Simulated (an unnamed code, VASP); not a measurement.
# TiO2 (Rutile): VASP beside the unnamed code, part 2 of 2

Wanted: the spread between two codes on one cell, functional and k mesh. The cell is taken from a series of runs on this material, whose earlier steps may have relaxed, scaled, displaced or heated it; both programs get it as it stands.

VASP 6.6.1 and the unnamed code.

So far: Set-up; VASP: dielectric response, PBEsol.

## 3. The unnamed code: dielectric response, PBEsol

Level of this step: the unnamed code beside VASP: Kohn-Sham DFT, plane waves, PBEsol (unnamed code).

The unnamed code runs on its PAW soft_1 files.

The same cell, functional and mesh now go to the unnamed code, which takes its cutoff from its data sets.

input.yaml reads:

```yaml
crystal:
  lattice:
    - [4.5922, 0.0, 0.0]
    - [0.0, 4.5922, 0.0]
    - [0.0, 0.0, 2.9574]
  atoms:
    - { symbol: Ti, position: [0.0, 0.0, 0.0] }
    - { symbol: Ti, position: [0.5, 0.5, 0.5] }
    - { symbol: O, position: [0.30496, 0.30496, 0.0] }
    - { symbol: O, position: [0.19504, 0.80496, 0.5] }
    - { symbol: O, position: [0.69504, 0.69504, 0.0] }
    - { symbol: O, position: [0.80496, 0.19504, 0.5] }
kpoints:
  mp_grid: { grid: [7, 7, 10] }
scf:
  occupations: { method: fixed }
hamiltonian:
  xc: pbesol
  pseudopotentials: { kind: paw, paw: { folder: soft_1 }, xc_functional: pbe }
dielectric:
  field_mesh: kpoints
```

Command:

```console
$ dft run input.yaml --threads 4 --pin off --max-ram 8192MiB --backend cpu --events-out ev --progress --plain --runs-dir out
```

Numbers of over 12 decimals in the logs are rounded to 6 here.

The log of the run:

```text
Engine: dft, x86_64-unknown-linux-gnu
Pseudopotentials: kind: paw
Pseudopotential: Ti, paw, valence charge 12, recommended cutoff 420 eV (normal), soft_1/Ti.paw
Pseudopotential: O, paw, valence charge 6, recommended cutoff 420 eV (normal), soft_1/O.paw
Functional definition: PBEsol
  exchange = pbesol_x
  correlation = pbesol_c
Crystal: 6 atoms, lattice volume = 62.367 Å³
Basis set: ecut = 420 eV, 1217 PW (Γ), exchange–correlation on 64×64×40 points (8 copies of the dense FFT grid, shifted against one another)
Bands: 30, of which v1, the nominal top of the filled ones, is band 24 counted from 1 (23 counted from 0)
Symmetry: 16 space group operations
k-points: 144 of 490 (irreducible under 2 space group operations, time reversal used)
Non-local potential: Ti, projectors of the file, l = 0: 3, l = 1: 2, l = 2: 3, l = 3: 1
Non-local potential: O, projectors of the file, l = 0: 2, l = 1: 2, l = 2: 1
PAW form: soft (Blöchl's): semilocal exchange-correlation on the pseudo side does not see the compensation charge
PAW frozen core: Ti, regenerated for the run's functional, and the local potential with it (the file was generated under x = pbe(κ = 0.804, μ = 0.219515), c = pbe(β = 0.066725))
PAW frozen core: O, regenerated for the run's functional, and the local potential with it (the file was generated under x = pbe(κ = 0.804, μ = 0.219515), c = pbe(β = 0.066725))
PAW one-centre angular grid: Ti, 590 points (default); XC on 64 Gauss nodes
PAW one-centre angular grid: O, 110 points (default); XC on 64 Gauss nodes
Initial density: superposition of atomic densities (chi_scale 0.1, normalization cell, long waves kept (reshape's long-wave potential 0.00 eV rms))
Initial wavefunctions: pseudopotential atomic-orbital guess
Functional: x = pbesol(κ = 0.804, μ = 0.123457), c = pbesol(β = 0.046)
SCF iter   1: F=—  HF=-7199.744589 eV  |F-HF|=—  |Δ(HF+E_count)|=         —  Δρ=5.49e-2  dr2=1.75e0  ethr=3.10e-3  ⟨swp⟩=3.8  Hψ=13625  notcnv=0  defer=297
preconditioner: auto → Resta (q_TF=auto, 2.612 Å⁻¹)  ε∞=8.6  [insulator: Δε(μ)=1.976 eV  Ē_g=9.617 eV  n_scr=18 (ndim 8)  ℏωp=26.6 eV  f_vac=0.000  ε∞_Penn≈8.6]
SCF iter   2: F=—  HF=-7199.670085 eV  |F-HF|=—  |Δ(HF+E_count)|=   7.45e-2  Δρ=3.36e-2  dr2=5.48e-1  ethr=3.10e-3  ⟨swp⟩=3.0  Hψ=8305  notcnv=0  defer=220
SCF iter   3: F=—  HF=-7199.647660 eV  |F-HF|=—  |Δ(HF+E_count)|=   2.24e-2  Δρ=2.05e-2  dr2=2.80e-1  ethr=1.14e-3  ⟨swp⟩=2.0  Hψ=6343  notcnv=0  defer=321
SCF iter   4: F=—  HF=-7199.617839 eV  |F-HF|=—  |Δ(HF+E_count)|=   2.98e-2  Δρ=4.03e-3  dr2=1.08e-2  ethr=5.83e-4  ⟨swp⟩=2.0  Hψ=6986  notcnv=0  defer=286
SCF iter   5: F=—  HF=-7199.621762 eV  |F-HF|=—  |Δ(HF+E_count)|=   3.92e-3  Δρ=1.46e-3  dr2=1.59e-3  ethr=2.25e-5  ⟨swp⟩=2.4  Hψ=6188  notcnv=0  defer=563
SCF iter   6: F=—  HF=-7199.622294 eV  |F-HF|=—  |Δ(HF+E_count)|=   5.32e-4  Δρ=2.82e-4  dr2=4.11e-5  ethr=3.31e-6  ⟨swp⟩=2.0  Hψ=6105  notcnv=0  defer=574
SCF iter   7: F=—  HF=-7199.622325 eV  |F-HF|=—  |Δ(HF+E_count)|=   3.10e-5  Δρ=5.31e-5  dr2=1.74e-6  ethr=8.57e-8  ⟨swp⟩=2.0  Hψ=6265  notcnv=0  defer=215
SCF iter   8: F=—  HF=-7199.622327 eV  |F-HF|=—  |Δ(HF+E_count)|=   1.26e-6  Δρ=1.52e-5  dr2=1.27e-7  ethr=3.62e-9  ⟨swp⟩=2.7  Hψ=8208  notcnv=0  defer=215
SCF iter   9: F=—  HF=-7199.622327 eV  |F-HF|=—  |Δ(HF+E_count)|=   1.19e-9  Δρ=1.37e-6  dr2=7.59e-10  ethr=2.66e-10  ⟨swp⟩=2.1  Hψ=5632  notcnv=0  defer=215
SCF iter  10: F=—  HF=-7199.622327 eV  |F-HF|=—  |Δ(HF+E_count)|=  6.93e-10  Δρ=5.09e-7  dr2=1.44e-10  ethr=1.00e-12  ⟨swp⟩=7.9  Hψ=14326  notcnv=0
SCF iter  11: F=-7199.622327 eV  HF=-7199.622327 eV  |F-HF|=5.46e-12  |Δ(HF+E_count)|=  3.64e-12  Δρ=9.30e-8  dr2=4.30e-12  ethr=1.00e-12  ⟨swp⟩=2.0  Hψ=8354  notcnv=0
SCF 1 converged in 11 iterations: F = -7199.622327 eV  dr2 = 4.30e-12
  greatest PAW one-centre occupation: 0.998 electrons in one spin orbital (limit 2), on the Ti atom at site 1 (counted from 0), in its partial waves of l = 0
NSCF: frozen V_eff on 6 k-points
DFPT response loops at Γ: preconditioner auto → Resta (q_TF=auto, 2.612 Å⁻¹)  ε∞=5.7 (no band partly filled); β = 1.00, the filter's whole step (`scf.mixing.beta` (0.50) is not read by the response loops at its default; to damp them type it under 1.00, their step now; it binds the ground state too); Broyden in place of MSR1
SCF converged after 11 iterations
Free energy (F): -7199.622327 eV
Harris-Foulkes:  -7199.622327 eV  (|F-HF|=5.46e-12)
Internal energy: -7199.622327 eV  (E = F + TS)
E sigma→0 (E₀):  -7199.622327 eV
Fermi energy:    8.949760 eV
--- Per-component energies (eV) ---
  E_band       = -397.000027
  E_kinetic    = 1228.695943
  E_local      = -3187.757012  (includes V_loc(G=0)·N_el)
  E_nonlocal   = 326.746552
  E_hartree    = 1200.549779
  E_xc         = -514.461427
  E_vxc        = -654.447348  (∫ρ·V_xc dr)
  E_paw        = -2656.724178  (= ΣΔE_a)
  E_vpaw       = -511.340604  (= ΣTr[D̂ρ^β])
  E_aug_tail   = 0.002921  (compensation charges beyond the density's cutoff)
  E_ewald      = -3597.094824
  E_core_change = 0.419921  (= ΣΔE_core)
  E_smearing   = -0.000000  (= −TS)
  E_closure    = -0.000000  (closes the sum)
  Σ components = -7199.622327   (vs F -7199.622327, Δ=0.00e0)
--- Band table (eV; the first three rows and the last of 144) ---
  k-point 0: bands = [... 20 lower, 8.2593, 8.5155, 8.5155, 8.9498, 10.8174, 11.1132, 11.3626, 11.4511, ... 2 higher]
  k-point 1: bands = [... 20 lower, 7.8256, 8.3077, 8.3077, 8.9028, 11.0781, 11.2150, 11.2917, 11.5864, ... 2 higher]
  k-point 2: bands = [... 20 lower, 6.9836, 7.7852, 7.7852, 8.6892, 11.1813, 11.4069, 11.5592, 11.9120, ... 2 higher]
  k-point 143: bands = [... 20 lower, 7.2160, 7.2913, 7.5987, 7.8266, 11.0549, 11.1987, 11.5395, 11.6233, ... 2 higher]
--- Dielectric response (ions clamped): 2 representative field directions + reference, on 144 of 490 k-points (Σ response iterations 16) ---
  k mesh reduced under 2 symmetry operations, with k and −k counted as one. Each operation leaves every solved perturbation unchanged. A smaller set is not considered because the run solves the response to a homogeneous field
  ε∞ (high-frequency dielectric tensor):
        7.423512     0.000000     0.000000
        0.000000     7.423512     0.000000
        0.000000     0.000000     8.892956
  Born effective charges Z* (e; rows j = field, columns β = displacement):
    site 0:
         6.27082    1.00622    0.00000
         1.00622    6.27082    0.00000
         0.00000    0.00000    7.70163
    site 1:
         6.27082   -1.00622    0.00000
        -1.00622    6.27082    0.00000
         0.00000    0.00000    7.70163
    site 2:
        -3.13541   -1.79362    0.00000
        -1.79362   -3.13541    0.00000
         0.00000    0.00000   -3.85081
    site 3:
        -3.13541    1.79362    0.00000
         1.79362   -3.13541    0.00000
         0.00000    0.00000   -3.85081
    site 4:
        -3.13541   -1.79362    0.00000
        -1.79362   -3.13541    0.00000
         0.00000    0.00000   -3.85081
    site 5:
        -3.13541    1.79362    0.00000
         1.79362   -3.13541    0.00000
         0.00000    0.00000   -3.85081
  Z* charge neutrality: 3.157e-5 e pre-enforcement
  k-mesh period / interband length: 29.6 Å / 1.64 Å = 18.08 at k = (0.0000, 0.0000, 0.0000), direct gap 1.868 eV — 14 or more, which is no proof of convergence
```

Wall time 78 s (4 threads of Intel Xeon at 2.50GHz (Skylake/Cascade Lake), shared host); peak memory 1.2 GiB.

The column dr2 measures how far the density is from self-consistency, as an energy; F and HF (Harris–Foulkes) agree once it is small.

## 4. Differences

Known differences besides the potentials themselves: fixed occupations in the unnamed code, narrow Gaussian smearing in VASP; the cutoff is 420 eV in the unnamed code and 520 eV in VASP; the unnamed code makes its cores anew for this functional, VASP keeps those of its PBE data sets. Total energies have different zeros and are not compared.

Both answers:

| quantity | unnamed code | VASP | difference |
| --- | --- | --- | --- |
| ε∞ xx | 7.42 | 7.48 | -0.71 % |
| ε∞ yy | 7.42 | 7.48 | -0.71 % |
| ε∞ zz | 8.89 | 8.97 | -0.89 % |

## 5. Outcome

- difference in ε∞ zz (dielectric response, PBEsol): -0.89 %

What this shows: The difference in ε∞ zz is -0.89 % (dielectric response, PBEsol), within the 5 % picked in this series as the mark of a large difference. How closely two codes agree says nothing of how well the functional describes the real material.

[Lines on the potential files, build, host, timing and source positions are cut from VASP's logs without a mark.]

[Logs are printed without paths, hosts, clocks, repeated set-up lines and the standing remarks that a program may print on its own settings, such as how far it seeks lower states.]

[Hosts, paths, dates, database ids (printed as entryN), source tags and the programs' standing remarks are cut or masked in the printed files.]

[VASP runs that did not converge can be left out without a line of their own.]
